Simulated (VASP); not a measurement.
# GaIr in VASP: further runs

The runs below take GaIr through single point, with r2SCAN.

Program: VASP 6.6.1. These are calculated values, not measurements. Logs are shortened: lines on timing, memory, paths and dates and some standing lists are left out, and cuts for length are marked.

## (1) The cell of the first run

Symmetry: Pm-3m, No. 221, cubic system. Conventional cell: a = 3.049 Å, b = 3.049 Å, c = 3.049 Å, α = 90.00°, β = 90.00°, γ = 90.00°. Within 3.5 Å of Ga (site symmetry m-3m) lie 8 Ir at 2.64 Å and 6 Ga at 3.05 Å. Ir (site symmetry m-3m) has 8 Ga at 2.64 Å and 6 Ir at 3.05 Å within 3.5 Å.

## (2) Single point, r2SCAN (strain +0.015 along x and y, +0.015 along z)

POSCAR reads:

```
GaIr
1.0
    3.0490600000      0.0000000000      0.0000000000
    0.0000000000      3.0490600000      0.0000000000
    0.0000000000      0.0000000000      3.0490600000
Ga Ir
1 1
Direct
    0.0000000000      0.0000000000      0.0000000000
    0.5000000000      0.5000000000      0.5000000000
```

INCAR.step1 reads:

```
PREC = Accurate
ENCUT = 520
ISMEAR = 0
SIGMA = 0.15
LREAL = False
LASPH = True
NELM = 80
NBANDS = 18
GGA = PE
ALGO = Normal
EDIFF = 1E-4
LWAVE = True
LCHARG = False
```

INCAR.step2 reads:

```
PREC = Accurate
ENCUT = 520
EDIFF = 1E-7
ISMEAR = 0
SIGMA = 0.15
LREAL = False
LASPH = True
NELM = 80
ALGO = Normal
ISIF = 2
LWAVE = False
LCHARG = False
METAGGA = R2SCAN
LMIXTAU = True
NBANDS = 18
ISTART = 1
```

KPOINTS reads:

```
Automatic mesh
0
Gamma
  16 16 16
```

Potentials or basis: VASP PAW PBE potentials, release 64 (Ga_d, Ir).

Command:

```
cat potpaw_PBE.64/Ga_d/POTCAR potpaw_PBE.64/Ir/POTCAR > POTCAR
cp INCAR.step1 INCAR
mpirun -np 1 vasp_std > vasp.out
cp INCAR.step2 INCAR
mpirun -np 1 vasp_std > vasp.out
```

OUTCAR:

```text
PREC = Accurate
   ENCUT = 520
   EDIFF = 1E-7
   ISMEAR = 0
   LREAL = False
   LASPH = True
   NELM = 80
   ISIF = 2
   METAGGA = R2SCAN
   ISTART = 1

 ion  position               nearest neighbor table
   1  0.000  0.000  0.000-   2 2.64   2 2.64   2 2.64   2 2.64   2 2.64   2 2.64   2 2.64   2 2.64

   2  0.500  0.500  0.500-   1 2.64   1 2.64   1 2.64   1 2.64   1 2.64   1 2.64   1 2.64   1 2.64

  LATTYP: Found a simple cubic cell.
 ALAT       =     3.0490600000

  Lattice vectors:

 A1 = (   3.0490600000,   0.0000000000,   0.0000000000)
 A2 = (   0.0000000000,   3.0490600000,   0.0000000000)
 A3 = (   0.0000000000,   0.0000000000,   3.0490600000)

Analysis of symmetry for initial positions (statically):
=====================================================================
 Subroutine PRICEL returns:
 Original cell was already a primitive cell.

 Routine SETGRP: Setting up the symmetry group for a
 simple cubic supercell.

 Subroutine GETGRP returns: Found 48 space group operations
 (whereof 48 operations were pure point group operations)
 out of a pool of 48 trial point group operations.

The static configuration has the point symmetry O_h .

Analysis of symmetry for dynamics (positions and initial velocities):
=====================================================================
 Subroutine PRICEL returns:
 Original cell was already a primitive cell.

 Routine SETGRP: Setting up the symmetry group for a
 simple cubic supercell.

 Subroutine GETGRP returns: Found 48 space group operations
 (whereof 48 operations were pure point group operations)
 out of a pool of 48 trial point group operations.

The dynamic configuration has the point symmetry O_h .

 Subroutine INISYM returns: Found 48 space group operations
 (whereof 48 operations are pure point group operations),
 and found     1 'primitive' translations

----------------------------------------------------------------------------------------

                                     Primitive cell

  volume of cell :      28.3464

  direct lattice vectors                    reciprocal lattice vectors
     3.049060000  0.000000000  0.000000000     0.327969932  0.000000000  0.000000000
     0.000000000  3.049060000  0.000000000     0.000000000  0.327969932  0.000000000
     0.000000000  0.000000000  3.049060000     0.000000000  0.000000000  0.327969932

  length of vectors
     3.049060000  3.049060000  3.049060000     0.327969932  0.327969932  0.327969932

  position of ions in fractional coordinates (direct lattice)
[... 79 lines left out ...]
   EDIFF  = 0.1E-06   stopping-criterion for ELM
   LREAL  =      F    real-space projection
   EDIFFG = 0.1E-05   stopping-criterion for IOM
   NSW    =      0    number of steps for IOM
   IBRION =     -1    ionic relax: 0-MD 1-quasi-New 2-CG
   NFREE  =      0    steps in history (QN), initial steepest desc. (CG)
   ISIF   =      2    stress and relaxation
   ISYM   =      2    0-nonsym 1-usesym 2-fastsym
   POTIM  = 0.5000    time-step for ionic-motion
   TEBEG  =    0.0;   TEEND  =   0.0 temperature during run
   PSTRESS=    0.0 pullay stress
   NELECT =      22.0000    total number of electrons
   NUPDOWN=      -1.0000    fix difference up-down
   EMIN   =  10.00;   EMAX   =-10.00  energy-range for DOS
   EFERMI =   0.00;   METHOD = LEGACY
   ISMEAR =     0;   SIGMA  =   0.15  broadening in eV -4-tet -1-fermi 0-gaus
   EFERMI_NEDOS =   21; number of points for ismear=-14 and -15
   IALGO  =     38    algorithm
   IMIX   =      4    mixing-type and parameters
     AMIX     =   0.40;   BMIX     =  1.00
     AMIX_MAG =   1.60;   BMIX_MAG =  1.00
  volume/ion in A,a.u.               =      14.17        95.65
  Fermi-wavevector in a.u.,A,eV,Ry     =   1.504468  2.843033 30.795771  2.263425
  Thomas-Fermi vector in A             =   2.615444
   LORBIT       =      0    0 simple, 1 ext, 2 COOP (PROOUT), +10 PAW based schemes
   METAGGA = R2SCAN    functional components
   LHFCALC =     F    Hartree Fock is set to
   AEXX    =    0.0000 exact exchange contribution
   IVDW    =     0    specifies the selected vdW correction
   LEPSILON=     F    determine dielectric tensor
   LRPA    =     F    only Hartree local field effects (RPA)
 non-spin polarized calculation
 Gauss-broadening in eV      SIGMA  =   0.15
  energy-cutoff  :      520.00
  volume of cell :       28.35
 maximum number of plane-waves:       780
 NGX is ok and might be reduce to    24
   NGX = 11   NGY = 11   NGZ = 11

 number of electron      22.0000019 magnetization

 Free energy of the ion-electron system (eV)
  ---------------------------------------------------
  ext. energy  EPLUGINS =         0.00000000
  ---------------------------------------------------
  free energy    TOTEN  =       -64.70387500 eV

  energy without entropy =      -64.69653196  energy(sigma->0) =      -64.70020348

 E-fermi :   9.4595     XC(G=0): -14.6598

 val. band max:        9.4528363693   @ k =   0.5000   0.3750   0.0000
 cond. band min:       9.4988418041   @ k =   0.5000   0.3750   0.0625
 fundamental gap:      0.0460054347
 Fermi energy:         9.4595001051

 k-point     1 :       0.0000    0.0000    0.0000
  band No.  band energies     occupation
      1      -6.7293      2.00000
      2      -6.7293      2.00000
      3      -6.4936      2.00000
      4      -6.4936      2.00000
      5      -6.4936      2.00000
      6      -3.7603      2.00000
[... 481 lines left out ...]
      5      -6.4843      2.00000
      6       0.9153      2.00000
[... 10 lines left out ...]
     17      21.7875      0.00000
     18      23.5836      0.00000

 [... further k-points ...]

------------------------ aborting loop because EDIFF is reached ----------------------------------------

  FORCE on cell =-STRESS in cart. coord.  units (eV):
  Direction    XX          YY          ZZ          XY          YZ          ZX
  --------------------------------------------------------------------------------------
  -------------------------------------------------------------------------------------
  Total       -0.7791264     -0.7791264     -0.7791264     -0.0000000     -0.0000000     -0.0000000
  in kB      -44.0372919    -44.0372919    -44.0372919     -0.0000000     -0.0000000     -0.0000000
  external PRESSURE =     -44.0372919 kB  Pullay stress =       0.0000000 kB

 VOLUME and BASIS-vectors are now :
 -----------------------------------------------------------------------------
  energy-cutoff  :      520.00
  volume of cell :       28.35
      direct lattice vectors                 reciprocal lattice vectors
     3.049060000  0.000000000  0.000000000     0.327969932  0.000000000  0.000000000
     0.000000000  3.049060000  0.000000000     0.000000000  0.327969932  0.000000000
     0.000000000  0.000000000  3.049060000     0.000000000  0.000000000  0.327969932

 POSITION                                       TOTAL-FORCE (eV/Angst)
 -----------------------------------------------------------------------------------
      0.00000      0.00000      0.00000         0.000000      0.000000      0.000000
      1.52453      1.52453      1.52453         0.000000      0.000000      0.000000
 -----------------------------------------------------------------------------------
    total drift:                                0.000000      0.000000     -0.000000

  FREE ENERGIE OF THE ION-ELECTRON SYSTEM (eV)
  ---------------------------------------------------
  free  energy   TOTEN  =       -64.7038749978 eV

  energy  without entropy=      -64.6965319643  energy(sigma->0) =      -64.70020348
```

OUTCAR.step1:

```text
PREC = Accurate
   ENCUT = 520
   ISMEAR = 0
   LREAL = False
   LASPH = True
[... 727 lines left out ...]
      0.00000      0.00000      0.00000         0.000000      0.000000      0.000000
      1.52453      1.52453      1.52453         0.000000      0.000000      0.000000
 -----------------------------------------------------------------------------------
    total drift:                                0.000000      0.000000     -0.000000

  FREE ENERGIE OF THE ION-ELECTRON SYSTEM (eV)
  ---------------------------------------------------
  free  energy   TOTEN  =       -12.5046486456 eV

  energy  without entropy=      -12.4972682130  energy(sigma->0) =      -12.50095843
```

OSZICAR.step1:

```text
N       E                     dE             d eps       ncg     rms          rms(c)
DAV:   1     0.132276975407E+03    0.13228E+03   -0.11188E+04  6584   0.208E+03
DAV:   2    -0.401719377126E+01   -0.13629E+03   -0.13028E+03  5972   0.373E+02
DAV:   3    -0.128368705700E+02   -0.88197E+01   -0.86805E+01  6760   0.860E+01
DAV:   4    -0.129659579882E+02   -0.12909E+00   -0.12897E+00  6768   0.103E+01
DAV:   5    -0.129687352866E+02   -0.27773E-02   -0.27771E-02  7438   0.143E+00    0.111E+01
DAV:   6    -0.125814829076E+02    0.38725E+00   -0.14128E+00  6536   0.107E+01    0.367E+00
DAV:   7    -0.125244002196E+02    0.57083E-01   -0.10780E-01  8584   0.630E+00    0.239E+00
DAV:   8    -0.125054331945E+02    0.18967E-01   -0.24773E-02  8484   0.146E+00    0.302E-01
DAV:   9    -0.125046445788E+02    0.78862E-03   -0.16536E-03  7416   0.716E-01    0.590E-02
DAV:  10    -0.125046486456E+02   -0.40667E-05   -0.77309E-05  3976   0.105E-01
   1 F= -.12504649E+02 E0= -.12500958E+02  d E =-.738043E-02
```

It took 5.1 min on 1 thread of Oxide Virtual Turin-like, shared host; peak memory 0.18 GiB.

Results:

* Free energy: -64.7039 eV
* Pressure: -4.4 GPa
* Band gap on the k mesh: zero (bands 11 and 12 overlap by 0.70 eV)

Levels at points of the mesh, in eV from the Fermi level:
```tsv
k point	band 9	band 10	band 11	band 12	band 13	band 14
(0.00, 0.00, 0.00)	-1.63	-1.63	-1.63	3.95	3.95	3.95
(0.50, 0.00, 0.00)	-3.77	-3.77	-1.58	0.21	9.01	11.15
(0.50, 0.50, 0.00)	-3.56	-2.81	-2.81	-0.23	2.80	3.44
(0.50, 0.50, 0.50)	-1.57	-0.13	-0.13	3.43	3.43	3.43
```

Caveat: the cell differs from its parent crystal (strain +0.015 along x and y, +0.015 along z); the cell stands under tension; the PAW data sets were made with another functional, which shifts forces and pressure a little; spin-orbit coupling is left out, which moves the levels of the heavy elements.

## (3) Single point, r2SCAN (strain +0.030 along x and y, +0.030 along z)

POSCAR reads:

```
GaIr
1.0
    3.0941200000      0.0000000000      0.0000000000
    0.0000000000      3.0941200000      0.0000000000
    0.0000000000      0.0000000000      3.0941200000
Ga Ir
1 1
Direct
    0.0000000000      0.0000000000      0.0000000000
    0.5000000000      0.5000000000      0.5000000000
```

INCAR.step1 reads:

```
SYSTEM = GaIr
PREC = Accurate
ENCUT = 520
ISMEAR = 0
SIGMA = 0.15
LREAL = .False.
LASPH = .True.
NELM = 80
NBANDS = 18
GGA = PE
ALGO = Normal
EDIFF = 1E-4
LWAVE = .True.
LCHARG = .False.
```

INCAR.step2 reads:

```
SYSTEM = GaIr
PREC = Accurate
ENCUT = 520
EDIFF = 1E-7
ISMEAR = 0
SIGMA = 0.15
LREAL = .False.
LASPH = .True.
NELM = 80
ALGO = Normal
ISIF = 2
LWAVE = .False.
LCHARG = .True.
METAGGA = R2SCAN
LMIXTAU = .True.
LELF = .True.
LVHAR = .True.
NBANDS = 18
ISTART = 1
```

KPOINTS reads:

```
regular mesh
0
Gamma
  16 16 16
  0 0 0
```

Potentials or basis: VASP PAW PBE potentials, release 64 (Ga_d, Ir).

Command:

```
cat potpaw_PBE.64/Ga_d/POTCAR potpaw_PBE.64/Ir/POTCAR > POTCAR
cp INCAR.step1 INCAR
mpirun -np 1 vasp_std > vasp.out
cp INCAR.step2 INCAR
mpirun -np 1 vasp_std > vasp.out
```

Wall time 4.9 min (1 thread of Oxide Virtual Turin-like, shared host); peak memory 0.19 GiB.

The run converged. Its results:

```
Free energy            : -64.6323 eV
Pressure               : -13.1 GPa
Band gap on the k mesh : zero (bands 11 and 12 overlap by 0.73 eV)
```

Levels at points of the mesh, in eV from the Fermi level:
| k point | band 9 | band 10 | band 11 | band 12 | band 13 | band 14 |
| --- | --- | --- | --- | --- | --- | --- |
| (0.00, 0.00, 0.00) | -1.53 | -1.53 | -1.53 | 3.94 | 3.94 | 3.94 |
| (0.50, 0.00, 0.00) | -3.52 | -3.52 | -1.47 | 0.20 | 9.06 | 10.74 |
| (0.50, 0.50, 0.00) | -3.31 | -2.63 | -2.63 | -0.21 | 2.63 | 3.15 |
| (0.50, 0.50, 0.50) | -1.62 | -0.12 | -0.12 | 3.43 | 3.43 | 3.43 |

Caveat: the cell differs from its parent crystal (strain +0.030 along x and y, +0.030 along z); the cell stands under tension; the PAW data sets were made with another functional, which shifts forces and pressure a little; spin-orbit coupling is left out, which moves the levels of the heavy elements.

## (4) Single point, r2SCAN (strain -0.030 along x and y, -0.015 along z)

POSCAR reads:

```
GaIr
1.0
    2.9138800000      0.0000000000      0.0000000000
    0.0000000000      2.9138800000      0.0000000000
    0.0000000000      0.0000000000      2.9589400000
Ga Ir
1 1
Direct
    0.0000000000      0.0000000000      0.0000000000
    0.5000000000      0.5000000000      0.5000000000
```

INCAR.step1 reads:

```
PREC = Accurate ; ENCUT = 520
ISMEAR = 0 ; SIGMA = 0.15
LREAL = F ; LASPH = T
NELM = 100 ; NBANDS = 18
GGA = PE ; ALGO = Normal
EDIFF = 1E-4 ; LWAVE = T
LCHARG = F
```

INCAR.step2 reads:

```
PREC = Accurate ; ENCUT = 520
EDIFF = 1E-6 ; ISMEAR = 0
SIGMA = 0.15 ; LREAL = F
LASPH = T ; NELM = 100
ALGO = Normal ; ISIF = 2
LWAVE = F ; LCHARG = F
METAGGA = R2SCAN ; LMIXTAU = T
NBANDS = 18 ; ISTART = 1
```

KPOINTS reads:

```
regular mesh
0
Gamma
  16 16 16
```

Potentials or basis: VASP PAW PBE potentials, release 64 (Ga_d, Ir).

Command:

```
cat potpaw_PBE.64/Ga_d/POTCAR potpaw_PBE.64/Ir/POTCAR > POTCAR
cp INCAR.step1 INCAR
mpirun -np 1 vasp_std > vasp.out
cp INCAR.step2 INCAR
mpirun -np 1 vasp_std > vasp.out
```

OUTCAR:

```text
PREC = Accurate
   ENCUT = 520
   EDIFF = 1E-6
   ISMEAR = 0
   LREAL = F
   LASPH = T
   NELM = 100
   ISIF = 2
   METAGGA = R2SCAN
   ISTART = 1

 ion  position               nearest neighbor table
   1  0.000  0.000  0.000-   2 2.54   2 2.54   2 2.54   2 2.54   2 2.54   2 2.54   2 2.54   2 2.54

   2  0.500  0.500  0.500-   1 2.54   1 2.54   1 2.54   1 2.54   1 2.54   1 2.54   1 2.54   1 2.54

  LATTYP: Found a simple tetragonal cell.
 ALAT       =     2.9138800000
[... 695 lines left out ...]

------------------------ aborting loop because EDIFF is reached ----------------------------------------

  FORCE on cell =-STRESS in cart. coord.  units (eV):
  Direction    XX          YY          ZZ          XY          YZ          ZX
  --------------------------------------------------------------------------------------
  -------------------------------------------------------------------------------------
  Total        5.0584921      5.0584921      4.9119031      0.0000000      0.0000000      0.0000000
  in kB      322.5909449    322.5909449    313.2426503      0.0000000      0.0000000      0.0000000
  external PRESSURE =     319.4748467 kB  Pullay stress =       0.0000000 kB

 VOLUME and BASIS-vectors are now :
 -----------------------------------------------------------------------------
  energy-cutoff  :      520.00
  volume of cell :       25.12
      direct lattice vectors                 reciprocal lattice vectors
     2.913880000  0.000000000  0.000000000     0.343185032  0.000000000  0.000000000
     0.000000000  2.913880000  0.000000000     0.000000000  0.343185032  0.000000000
     0.000000000  0.000000000  2.958940000     0.000000000  0.000000000  0.337958864

 POSITION                                       TOTAL-FORCE (eV/Angst)
 -----------------------------------------------------------------------------------
      0.00000      0.00000      0.00000         0.000000      0.000000      0.000000
      1.45694      1.45694      1.47947         0.000000      0.000000      0.000000
 -----------------------------------------------------------------------------------
    total drift:                                0.000000      0.000000     -0.000000

  FREE ENERGIE OF THE ION-ELECTRON SYSTEM (eV)
  ---------------------------------------------------
  free  energy   TOTEN  =       -64.4696797751 eV

  energy  without entropy=      -64.4624335021  energy(sigma->0) =      -64.46605664
```

OSZICAR.step1:

```text
N       E                     dE             d eps       ncg     rms          rms(c)
DAV:   1     0.129760313989E+03    0.12976E+03   -0.11215E+04 16494   0.218E+03
DAV:   2    -0.463539590809E+01   -0.13440E+03   -0.12858E+03 14752   0.369E+02
DAV:   3    -0.124635054716E+02   -0.78281E+01   -0.77509E+01 16618   0.831E+01
DAV:   4    -0.125713331292E+02   -0.10783E+00   -0.10774E+00 17082   0.959E+00
DAV:   5    -0.125736442404E+02   -0.23111E-02   -0.23109E-02 18222   0.130E+00    0.154E+01
DAV:   6    -0.122122631820E+02    0.36138E+00   -0.97223E-01 16224   0.940E+00    0.591E+00
DAV:   7    -0.121454187402E+02    0.66844E-01   -0.70971E-02 21008   0.673E+00    0.303E+00
DAV:   8    -0.121279028290E+02    0.17516E-01   -0.16552E-02 20302   0.119E+00    0.251E-01
DAV:   9    -0.121272301409E+02    0.67269E-03   -0.16179E-03 18430   0.830E-01    0.428E-02
DAV:  10    -0.121272338940E+02   -0.37531E-05   -0.76550E-05 10550   0.155E-01
   1 F= -.12127234E+02 E0= -.12123419E+02  d E =-.762894E-02
```

It took 11 min on 1 thread of Oxide Virtual Turin-like, shared host; peak memory 0.28 GiB.

What came out:

```
Free energy            : -64.4697 eV
Pressure               : 31.9 GPa
Band gap on the k mesh : zero (bands 11 and 12 overlap by 0.95 eV)
```

Caveat: the cell differs from its parent crystal (strain -0.030 along x and y, -0.015 along z); the cell stands under pressure; the PAW data sets were made with another functional, which shifts forces and pressure a little; spin-orbit coupling is left out, which moves the levels of the heavy elements.

[end of part 1 of 2]

The gap in the log of VASP goes by the Fermi energy; the results here count the filled bands.